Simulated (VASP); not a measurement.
# GaIr (Pm-3m) in VASP: a series of runs, part 2 of 2

VASP 6.6.1. Earlier steps stand in the parts before.

### 5 Single point, PBEsol

This run uses another cell than the first one, of 13.05 Å³/atom.

File INCAR:

```
PREC = Accurate ; ENCUT = 520
EDIFF = 1E-6 ; ISMEAR = -1
SIGMA = 0.1 ; LREAL = False
LASPH = True ; NELM = 100
ALGO = Normal ; ISIF = 2
LWAVE = False ; LCHARG = False
GGA = PS ; NBANDS = 18
```

File KPOINTS:

```
regular mesh
0
Gamma
  16 16 16
```

File POSCAR:

```
GaIr
1.0
    2.9660480195      0.0000000000      0.0000000000
    0.0000000000      2.9660480195      0.0000000000
    0.0000000000      0.0000000000      2.9660480195
Ga Ir
1 1
Direct
    0.0000000000      0.0000000000      0.0000000000
    0.5000000000      0.5000000000      0.5000000000
```

Potentials or basis: VASP PAW PBE potentials, release 64 (Ga_d, Ir).

Launch:

```bash
cat potpaw_PBE.64/Ga_d/POTCAR potpaw_PBE.64/Ir/POTCAR > POTCAR
mpirun -np 1 vasp_std > vasp.out
```

OUTCAR:

```text
PREC = Accurate
   ENCUT = 520
   EDIFF = 1E-6
   ISMEAR = -1
   LREAL = False
   LASPH = True
   NELM = 100
   ISIF = 2
   GGA = PS

 ion  position               nearest neighbor table
   1  0.000  0.000  0.000-   2 2.57   2 2.57   2 2.57   2 2.57   2 2.57   2 2.57   2 2.57   2 2.57

   2  0.500  0.500  0.500-   1 2.57   1 2.57   1 2.57   1 2.57   1 2.57   1 2.57   1 2.57   1 2.57

  LATTYP: Found a simple cubic cell.
 ALAT       =     2.9660480195

  Lattice vectors:

 A1 = (   2.9660480195,   0.0000000000,   0.0000000000)
 A2 = (   0.0000000000,   2.9660480195,   0.0000000000)
 A3 = (   0.0000000000,   0.0000000000,   2.9660480195)

Analysis of symmetry for initial positions (statically):
=====================================================================
 Subroutine PRICEL returns:
 Original cell was already a primitive cell.

 Routine SETGRP: Setting up the symmetry group for a
 simple cubic supercell.

 Subroutine GETGRP returns: Found 48 space group operations
 (whereof 48 operations were pure point group operations)
 out of a pool of 48 trial point group operations.

The static configuration has the point symmetry O_h .

Analysis of symmetry for dynamics (positions and initial velocities):
=====================================================================
 Subroutine PRICEL returns:
 Original cell was already a primitive cell.

 Routine SETGRP: Setting up the symmetry group for a
 simple cubic supercell.

 Subroutine GETGRP returns: Found 48 space group operations
 (whereof 48 operations were pure point group operations)
 out of a pool of 48 trial point group operations.

The dynamic configuration has the point symmetry O_h .

 Subroutine INISYM returns: Found 48 space group operations
 (whereof 48 operations are pure point group operations),
 and found     1 'primitive' translations

----------------------------------------------------------------------------------------

                                     Primitive cell

  volume of cell :      26.0936

  direct lattice vectors                    reciprocal lattice vectors
     2.966048020  0.000000000  0.000000000     0.337148958  0.000000000  0.000000000
     0.000000000  2.966048020  0.000000000     0.000000000  0.337148958  0.000000000
     0.000000000  0.000000000  2.966048020     0.000000000  0.000000000  0.337148958

  length of vectors
     2.966048020  2.966048020  2.966048020     0.337148958  0.337148958  0.337148958

  position of ions in fractional coordinates (direct lattice)
     0.000000000  0.000000000  0.000000000
     0.500000000  0.500000000  0.500000000

  ion indices of the primitive-cell ions
   primitive index   ion index
                 1           1
                 2           2

----------------------------------------------------------------------------------------

 KPOINTS: regular mesh

Automatic generation of k-mesh.
 Grid dimensions read from file:
 generate k-points for:   16   16   16

 Generating k-lattice:

  Cartesian coordinates                     Fractional coordinates (reciprocal lattice)
     0.021071810  0.000000000  0.000000000     0.062500000  0.000000000  0.000000000
     0.000000000  0.021071810  0.000000000     0.000000000  0.062500000  0.000000000
     0.000000000  0.000000000  0.021071810     0.000000000  0.000000000  0.062500000

  Length of vectors
     0.021071810  0.021071810  0.021071810

  Shift w.r.t. Gamma in fractional coordinates (k-lattice)
     0.000000000  0.000000000  0.000000000

 Subroutine IBZKPT returns following result:
 ===========================================

 Found    165 irreducible k-points:

 Following reciprocal coordinates:
            Coordinates               Weight
  0.000000  0.000000  0.000000      1.000000
  0.062500  0.000000  0.000000      6.000000
  0.125000  0.000000  0.000000      6.000000
  0.187500  0.000000  0.000000      6.000000
  0.250000  0.000000  0.000000      6.000000
  0.312500  0.000000  0.000000      6.000000
[... 16 lines left out ...]
  0.437500  0.125000  0.000000     24.000000
  0.500000  0.125000  0.000000     12.000000
 [... further k-points ...]
   k-points           NKPTS =    165   k-points in BZ     NKDIM =    165   number of bands    NBANDS=     18
   number of dos      NEDOS =    301   number of ions     NIONS =      2
   total plane-waves  NPLWV =  13824
   dimension x,y,z NGX =    24 NGY =   24 NGZ =   24
   dimension x,y,z NGXF=    48 NGYF=   48 NGZF=   48
   ions per type =               1   1
   NGX,Y,Z   is equivalent  to a cutoff of  13.45, 13.45, 13.45 a.u.
   NGXF,Y,Z  is equivalent  to a cutoff of  26.90, 26.90, 26.90 a.u.
 SYSTEM =  unknown system
   PREC   = accura    normal or accurate (medium, high low for compatibility)
   ISTART =      0    job   : 0-new  1-cont  2-samecut
   ICHARG =      2    charge: 1-file 2-atom 10-const
   ISPIN  =      1    spin polarized calculation?
   LNONCOLLINEAR =      F non collinear calculations
   LSORBIT =      F    spin-orbit coupling
   LASPH  =      T    aspherical Exc in radial PAW
   ENCUT  =  520.0 eV  38.22 Ry    6.18 a.u.   5.51  5.51  5.51*2*pi/ulx,y,z
   NELM   =    100;   NELMIN=  2; NELMDL= -5     # of ELM steps
   EDIFF  = 0.1E-05   stopping-criterion for ELM
   LREAL  =      F    real-space projection
   EDIFFG = 0.1E-04   stopping-criterion for IOM
   NSW    =      0    number of steps for IOM
   IBRION =     -1    ionic relax: 0-MD 1-quasi-New 2-CG
   NFREE  =      0    steps in history (QN), initial steepest desc. (CG)
   ISIF   =      2    stress and relaxation
   ISYM   =      2    0-nonsym 1-usesym 2-fastsym
   POTIM  = 0.5000    time-step for ionic-motion
   TEBEG  =    0.0;   TEEND  =   0.0 temperature during run
   PSTRESS=    0.0 pullay stress
   NELECT =      22.0000    total number of electrons
   NUPDOWN=      -1.0000    fix difference up-down
   EMIN   =  10.00;   EMAX   =-10.00  energy-range for DOS
   EFERMI =   0.00;   METHOD = LEGACY
   ISMEAR =    -1;   SIGMA  =   0.10  broadening in eV -4-tet -1-fermi 0-gaus
   EFERMI_NEDOS =   21; number of points for ismear=-14 and -15
   IALGO  =     38    algorithm
   IMIX   =      4    mixing-type and parameters
     AMIX     =   0.40;   BMIX     =  1.00
     AMIX_MAG =   1.60;   BMIX_MAG =  1.00
  volume/ion in A,a.u.               =      13.05        88.04
  Fermi-wavevector in a.u.,A,eV,Ry     =   1.546575  2.922602 32.543681  2.391893
  Thomas-Fermi vector in A             =   2.651791
   LORBIT       =      0    0 simple, 1 ext, 2 COOP (PROOUT), +10 PAW based schemes
   GGA     = PS    functional components
   LHFCALC =     F    Hartree Fock is set to
   AEXX    =    0.0000 exact exchange contribution
   IVDW    =     0    specifies the selected vdW correction
   LEPSILON=     F    determine dielectric tensor
   LRPA    =     F    only Hartree local field effects (RPA)
 non-spin polarized calculation
  energy-cutoff  :      520.00
  volume of cell :       26.09
 maximum number of plane-waves:       739
 NGX is ok and might be reduce to    24
   NGX = 11   NGY = 11   NGZ = 11

 number of electron      21.9999982 magnetization

 Free energy of the ion-electron system (eV)
  ---------------------------------------------------
  ext. energy  EPLUGINS =         0.00000000
  ---------------------------------------------------
  free energy    TOTEN  =       -13.92958127 eV

  energy without entropy =      -13.90748527  energy(sigma->0) =      -13.91853327

 E-fermi :  10.6576     XC(G=0): -13.8833

 val. band max:       10.6209763899   @ k =   0.4375   0.4375   0.0000
 cond. band min:      10.6711480751   @ k =   0.5000   0.4375   0.1250
 fundamental gap:      0.0501716852
 Fermi energy:        10.6575749754

 k-point     1 :       0.0000    0.0000    0.0000
  band No.  band energies     occupation
      1      -5.1117      2.00000
      2      -5.1117      2.00000
      3      -4.8061      2.00000
      4      -4.8061      2.00000
      5      -4.8061      2.00000
      6      -2.8839      2.00000
[... 10 lines left out ...]
     17      23.5327      0.00000
     18      28.9334      0.00000
[... 463 lines left out ...]
 k-point    24 :       0.5000    0.1250    0.0000
  band No.  band energies     occupation
      1      -5.0051      2.00000
      2      -4.9044      2.00000
      3      -4.8713      2.00000
      4      -4.8132      2.00000
      5      -4.7929      2.00000
      6       1.9285      2.00000
[... 10 lines left out ...]
     17      23.0745      0.00000
     18      24.7387      0.00000

 [... further k-points ...]

------------------------ aborting loop because EDIFF is reached ----------------------------------------

  FORCE on cell =-STRESS in cart. coord.  units (eV):
  Direction    XX          YY          ZZ          XY          YZ          ZX
  --------------------------------------------------------------------------------------
  -------------------------------------------------------------------------------------
  Total        2.5777336      2.5777336      2.5777336      0.0000000      0.0000000      0.0000000
  in kB      158.2756420    158.2756420    158.2756420      0.0000000      0.0000000      0.0000000
  external PRESSURE =     158.2756420 kB  Pullay stress =       0.0000000 kB

 VOLUME and BASIS-vectors are now :
 -----------------------------------------------------------------------------
  energy-cutoff  :      520.00
  volume of cell :       26.09
      direct lattice vectors                 reciprocal lattice vectors
     2.966048020  0.000000000  0.000000000     0.337148958  0.000000000  0.000000000
     0.000000000  2.966048020  0.000000000     0.000000000  0.337148958  0.000000000
     0.000000000  0.000000000  2.966048020     0.000000000  0.000000000  0.337148958

 POSITION                                       TOTAL-FORCE (eV/Angst)
 -----------------------------------------------------------------------------------
      0.00000      0.00000      0.00000         0.000000      0.000000      0.000000
      1.48302      1.48302      1.48302         0.000000      0.000000      0.000000
 -----------------------------------------------------------------------------------
    total drift:                                0.000000      0.000000     -0.000000

  FREE ENERGIE OF THE ION-ELECTRON SYSTEM (eV)
  ---------------------------------------------------
  free  energy   TOTEN  =       -13.9295812735 eV

  energy  without entropy=      -13.9074852713  energy(sigma->0) =      -13.91853327
```

stdout:

```text
POSCAR found type information on POSCAR GaIr
 POSCAR found :  2 types and       2 ions
 scaLAPACK will be used
 -----------------------------------------------------------------------------
|                                                                             |
|                                                                             |
|     You enforced a specific xc type in the INCAR file but a different       |
|     I HOPE YOU KNOW WHAT YOU ARE DOING!                                     |
|                                                                             |
 -----------------------------------------------------------------------------

 LDA part: xc-table for (Slater+PW92), standard interpolation
 POSCAR, INCAR and KPOINTS ok, starting setup
 FFT: planning ... GRIDC
 FFT: planning ... GRID_SOFT
 FFT: planning ... GRID
 WAVECAR not read
 entering main loop
```

Run time: 55 s. Hardware: 1 thread of Intel Xeon 8259CL, shared host; peak memory 0.21 GiB.

Results:

```
Free energy            : -13.9296 eV
Pressure               : 15.8 GPa
Band gap on the k mesh : zero (bands 11 and 12 overlap by 0.74 eV)
```

Caveat: the cell stands under pressure; the PAW data sets were made with another functional, which shifts forces and pressure a little; spin-orbit coupling is left out, which moves the levels of the heavy elements.

### 6 The runs side by side

| task | cell | cutoff (eV) | gap on the mesh (eV) | pressure (GPa) |
| --- | --- | --- | --- | --- |
| relaxation of cell and atoms | relaxed to 7 GPa from a = 3.020 Å, 2 atoms | 600 | none | 7.0 |
| relaxation of cell and atoms | relaxed to 10 GPa from a = 3.020 Å, 2 atoms | 600 | none | 10.0 |
| relaxation of cell and atoms | relaxed to 15 GPa from a = 3.020 Å, 2 atoms | 600 | none | 15.0 |
| single point | a = 2.966 Å, 2 atoms | 520 | none | 15.8 |

Alike in all rows: level PBEsol; potentials or basis VASP PAW PBE potentials, release 64 (Ga_d, Ir); no spin polarisation; k mesh 16 × 16 × 16; smearing fermi-dirac 0.1 eV.

Caveats: the PAW data sets were made with another functional, which shifts forces and pressure a little; spin-orbit coupling is left out, which moves the levels of the heavy elements; the cell is relaxed towards a set pressure, so the run minimises the enthalpy, not the energy (at least some runs); the cell stands under pressure (at least some runs).

Total energies depend on the potentials used, so only differences within one code and one set of settings carry meaning.
